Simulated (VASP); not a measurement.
# ZnAg (Pm-3m) in VASP: further runs, part 2 of 2

VASP 6.6.1.

## (3) Relaxation of the atoms, r2SCAN

This run uses another cell than the first one, of 15.80 Å³/atom.

POSCAR

```
ZnAg
1.0
    3.1617218700      0.0000000000      0.0000000000
    0.0000000000      3.1617218700      0.0000000000
    0.0000000000      0.0000000000      3.1617218700
Zn Ag
1 1
Direct
    0.5000000000      0.5000000000      0.5000000000
    0.0000000000      0.0000000000      0.0000000000
```

INCAR.step1

```
SYSTEM = ZnAg
ALGO = Normal
EDIFF = 1E-4
ENCUT = 520
GGA = PE
ISMEAR = -1
LASPH = .TRUE.
LCHARG = .FALSE.
LREAL = .FALSE.
LWAVE = .TRUE.
NELM = 80
PREC = Accurate
SIGMA = 0.1
```

INCAR.step2

```
SYSTEM = ZnAg
ALGO = Normal
EDIFF = 1E-6
EDIFFG = -0.01
ENCUT = 520
IBRION = 2
ISIF = 2
ISMEAR = -1
ISTART = 1
LASPH = .TRUE.
LCHARG = .FALSE.
LMIXTAU = .TRUE.
LREAL = .FALSE.
LWAVE = .FALSE.
METAGGA = R2SCAN
NELM = 80
NSW = 50
PREC = Accurate
SIGMA = 0.1
```

KPOINTS

```
k-points
0
G
  11 11 11
  0 0 0
```

Potentials or basis: VASP PAW PBE potentials, release 64 (Zn, Ag).

Launch:

```sh
$ cat potpaw_PBE.64/Zn/POTCAR potpaw_PBE.64/Ag/POTCAR > POTCAR
$ cp INCAR.step1 INCAR
$ mpirun -np 1 vasp_std > vasp.out
$ cp INCAR.step2 INCAR
$ mpirun -np 1 vasp_std > vasp.out
```

OUTCAR:

```text
SYSTEM = ZnAg
   EDIFF = 1E-6
   EDIFFG = -0.01
   ENCUT = 520
   IBRION = 2
   ISIF = 2
   ISMEAR = -1
   ISTART = 1
   LASPH = .TRUE.
   LREAL = .FALSE.
   METAGGA = R2SCAN
   NELM = 80
   NSW = 50
   PREC = Accurate

 ion  position               nearest neighbor table
   1  0.500  0.500  0.500-   2 2.74   2 2.74   2 2.74   2 2.74   2 2.74   2 2.74   2 2.74   2 2.74

   2  0.000  0.000  0.000-   1 2.74   1 2.74   1 2.74   1 2.74   1 2.74   1 2.74   1 2.74   1 2.74

  LATTYP: Found a simple cubic cell.
 ALAT       =     3.1617218700

  Lattice vectors:

 A1 = (   3.1617218700,   0.0000000000,   0.0000000000)
 A2 = (   0.0000000000,   3.1617218700,   0.0000000000)
 A3 = (   0.0000000000,   0.0000000000,   3.1617218700)

Analysis of symmetry for initial positions (statically):
=====================================================================
 Subroutine PRICEL returns:
 Original cell was already a primitive cell.

 Routine SETGRP: Setting up the symmetry group for a
 simple cubic supercell.

 Subroutine GETGRP returns: Found 48 space group operations
 (whereof 48 operations were pure point group operations)
 out of a pool of 48 trial point group operations.

The static configuration has the point symmetry O_h .

Analysis of symmetry for dynamics (positions and initial velocities):
=====================================================================
 Subroutine PRICEL returns:
 Original cell was already a primitive cell.

 Routine SETGRP: Setting up the symmetry group for a
 simple cubic supercell.

 Subroutine GETGRP returns: Found 48 space group operations
 (whereof 48 operations were pure point group operations)
 out of a pool of 48 trial point group operations.

The dynamic configuration has the point symmetry O_h .

 Subroutine INISYM returns: Found 48 space group operations
 (whereof 48 operations are pure point group operations),
 and found     1 'primitive' translations

----------------------------------------------------------------------------------------

                                     Primitive cell

  volume of cell :      31.6061

  direct lattice vectors                    reciprocal lattice vectors
     3.161721870  0.000000000  0.000000000     0.316283355  0.000000000  0.000000000
     0.000000000  3.161721870  0.000000000     0.000000000  0.316283355  0.000000000
     0.000000000  0.000000000  3.161721870     0.000000000  0.000000000  0.316283355

  length of vectors
     3.161721870  3.161721870  3.161721870     0.316283355  0.316283355  0.316283355

  position of ions in fractional coordinates (direct lattice)
     0.500000000  0.500000000  0.500000000
     0.000000000  0.000000000  0.000000000

  ion indices of the primitive-cell ions
   primitive index   ion index
                 1           1
                 2           2

----------------------------------------------------------------------------------------

 KPOINTS: k-points

Automatic generation of k-mesh.
 Grid dimensions read from file:
 generate k-points for:   11   11   11

 Generating k-lattice:

[... 41 lines left out ...]
  0.272727  0.090909  0.090909     24.000000
 [... further k-points ...]
   k-points           NKPTS =     56   k-points in BZ     NKDIM =     56   number of bands    NBANDS=     15
   number of dos      NEDOS =    301   number of ions     NIONS =      2
   total plane-waves  NPLWV =  13824
   dimension x,y,z NGX =    24 NGY =   24 NGZ =   24
   dimension x,y,z NGXF=    48 NGYF=   48 NGZF=   48
   ions per type =               1   1
   NGX,Y,Z   is equivalent  to a cutoff of  12.62, 12.62, 12.62 a.u.
   NGXF,Y,Z  is equivalent  to a cutoff of  25.24, 25.24, 25.24 a.u.
 SYSTEM =  ZnAg
   PREC   = accura    normal or accurate (medium, high low for compatibility)
   ISTART =      1    job   : 0-new  1-cont  2-samecut
   ICHARG =      0    charge: 1-file 2-atom 10-const
   ISPIN  =      1    spin polarized calculation?
   LNONCOLLINEAR =      F non collinear calculations
   LSORBIT =      F    spin-orbit coupling
   LASPH  =      T    aspherical Exc in radial PAW
   ENCUT  =  520.0 eV  38.22 Ry    6.18 a.u.   5.88  5.88  5.88*2*pi/ulx,y,z
   NELM   =     80;   NELMIN=  2; NELMDL=  0     # of ELM steps
   EDIFF  = 0.1E-05   stopping-criterion for ELM
   LREAL  =      F    real-space projection
   EDIFFG = -.1E-01   stopping-criterion for IOM
   NSW    =     50    number of steps for IOM
   IBRION =      2    ionic relax: 0-MD 1-quasi-New 2-CG
   NFREE  =      1    steps in history (QN), initial steepest desc. (CG)
   ISIF   =      2    stress and relaxation
   ISYM   =      2    0-nonsym 1-usesym 2-fastsym
   POTIM  = 0.5000    time-step for ionic-motion
   TEBEG  =    0.0;   TEEND  =   0.0 temperature during run
   PSTRESS=    0.0 pullay stress
   NELECT =      23.0000    total number of electrons
   NUPDOWN=      -1.0000    fix difference up-down
   EMIN   =  10.00;   EMAX   =-10.00  energy-range for DOS
   EFERMI =   0.00;   METHOD = LEGACY
   ISMEAR =    -1;   SIGMA  =   0.10  broadening in eV -4-tet -1-fermi 0-gaus
   EFERMI_NEDOS =   21; number of points for ismear=-14 and -15
   IALGO  =     38    algorithm
   IMIX   =      4    mixing-type and parameters
     AMIX     =   0.40;   BMIX     =  1.00
     AMIX_MAG =   1.60;   BMIX_MAG =  1.00
  volume/ion in A,a.u.               =      15.80       106.64
  Fermi-wavevector in a.u.,A,eV,Ry     =   1.472517  2.782654 29.501616  2.168308
  Thomas-Fermi vector in A             =   2.587522
   LORBIT       =      0    0 simple, 1 ext, 2 COOP (PROOUT), +10 PAW based schemes
   METAGGA = R2SCAN    functional components
   LHFCALC =     F    Hartree Fock is set to
   AEXX    =    0.0000 exact exchange contribution
   IVDW    =     0    specifies the selected vdW correction
   LEPSILON=     F    determine dielectric tensor
   LRPA    =     F    only Hartree local field effects (RPA)
 conjugate gradient relaxation of ions
 non-spin polarized calculation
  energy-cutoff  :      520.00
  volume of cell :       31.61
 maximum number of plane-waves:       874
 NGX is ok and might be reduce to    24
   NGX = 11   NGY = 11   NGZ = 11

 number of electron      23.0000023 magnetization

 Free energy of the ion-electron system (eV)
  ---------------------------------------------------
  ext. energy  EPLUGINS =         0.00000000
  ---------------------------------------------------
  free energy    TOTEN  =       -30.32869044 eV

  energy without entropy =      -30.31375551  energy(sigma->0) =      -30.32122297

 E-fermi :   6.1702     XC(G=0): -13.0352

 val. band max:        6.1570201407   @ k =   0.4545   0.4545   0.2727
 cond. band min:       6.5006403094   @ k =   0.4545   0.3636   0.2727
 fundamental gap:      0.3436201686
 Fermi energy:         6.1701958426

 k-point     1 :       0.0000    0.0000    0.0000
  band No.  band energies     occupation
      1      -3.5625      2.00000
      2      -2.0666      2.00000
      3      -2.0666      2.00000
      4      -1.4614      2.00000
      5      -1.4614      2.00000
      6      -1.4614      2.00000
      7       0.4576      2.00000
      8       0.4576      2.00000
      9       1.6230      2.00000
     10       1.6230      2.00000
     11       1.6230      2.00000
     12      11.8704      0.00000
     13      11.8704      0.00000
     14      11.8704      0.00000
[... 401 lines left out ...]
      2      -1.8329      2.00000
      3      -1.7311      2.00000
      4      -1.5075      2.00000
      5      -1.4779      2.00000
      6      -1.3543      2.00000
      7       0.4104      2.00000
      8       0.6866      2.00000
      9       1.1040      2.00000
     10       1.1485      2.00000
     11       1.5125      2.00000
     12       6.9418      0.00089
     13      12.5386      0.00000
     14      12.6637      0.00000
     15      18.7241      0.00000

 [... further k-points ...]

------------------------ aborting loop because EDIFF is reached ----------------------------------------

  FORCE on cell =-STRESS in cart. coord.  units (eV):
  Direction    XX          YY          ZZ          XY          YZ          ZX
  --------------------------------------------------------------------------------------
  -------------------------------------------------------------------------------------
  Total       -0.3785324     -0.3785324     -0.3785324     -0.0000000     -0.0000000      0.0000000
  in kB      -19.1885693    -19.1885693    -19.1885693     -0.0000000     -0.0000000      0.0000000
  external PRESSURE =     -19.1885693 kB  Pullay stress =       0.0000000 kB

 VOLUME and BASIS-vectors are now :
 -----------------------------------------------------------------------------
  energy-cutoff  :      520.00
  volume of cell :       31.61
      direct lattice vectors                 reciprocal lattice vectors
     3.161721870  0.000000000  0.000000000     0.316283355  0.000000000  0.000000000
     0.000000000  3.161721870  0.000000000     0.000000000  0.316283355  0.000000000
     0.000000000  0.000000000  3.161721870     0.000000000  0.000000000  0.316283355

 POSITION                                       TOTAL-FORCE (eV/Angst)
 -----------------------------------------------------------------------------------
      1.58086      1.58086      1.58086         0.000000      0.000000      0.000000
      0.00000      0.00000      0.00000         0.000000      0.000000      0.000000
 -----------------------------------------------------------------------------------
    total drift:                                0.000000      0.000000     -0.000000

  FREE ENERGIE OF THE ION-ELECTRON SYSTEM (eV)
  ---------------------------------------------------
  free  energy   TOTEN  =       -30.3286904389 eV

  energy  without entropy=      -30.3137555068  energy(sigma->0) =      -30.32122297

 reached required accuracy - stopping structural energy minimisation
```

OUTCAR.step1:

```text
SYSTEM = ZnAg
   EDIFF = 1E-4
   ENCUT = 520
   GGA = PE
   ISMEAR = -1
   LASPH = .TRUE.
   LREAL = .FALSE.
[... 653 lines left out ...]
      1.58086      1.58086      1.58086         0.000000      0.000000      0.000000
      0.00000      0.00000      0.00000         0.000000      0.000000      0.000000
 -----------------------------------------------------------------------------------
    total drift:                                0.000000      0.000000     -0.000000

  FREE ENERGIE OF THE ION-ELECTRON SYSTEM (eV)
  ---------------------------------------------------
  free  energy   TOTEN  =        -3.9235846679 eV

  energy  without entropy=       -3.9078793913  energy(sigma->0) =       -3.91573203
```

It took 63 s on 1 thread of Intel Xeon Platinum 8259CL at 2.50GHz (Skylake/Cascade Lake), shared host; peak memory 0.16 GiB.

What came out:

```yaml
Free_energy: -30.3287 eV
Pressure_after_relaxing: -1.9 GPa
Band_gap_on_the_k_mesh: zero (an odd number of electrons rules out a gap without spin polarisation)
```

Final structure:
```yaml
crystal:
  lattice:
    - [3.16172, 0.00000, 0.00000]
    - [0.00000, 3.16172, 0.00000]
    - [0.00000, 0.00000, 3.16172]
  atoms:
    - { symbol: Zn, position: [0.50000, 0.50000, 0.50000] }
    - { symbol: Ag, position: [0.00000, 0.00000, 0.00000] }
```

Caveat: the relaxation stopped at its first step, so nothing moved; the PAW data sets were made with another functional, which shifts forces and pressure a little.

The gap in the log of VASP goes by the Fermi energy; the results here count the filled bands.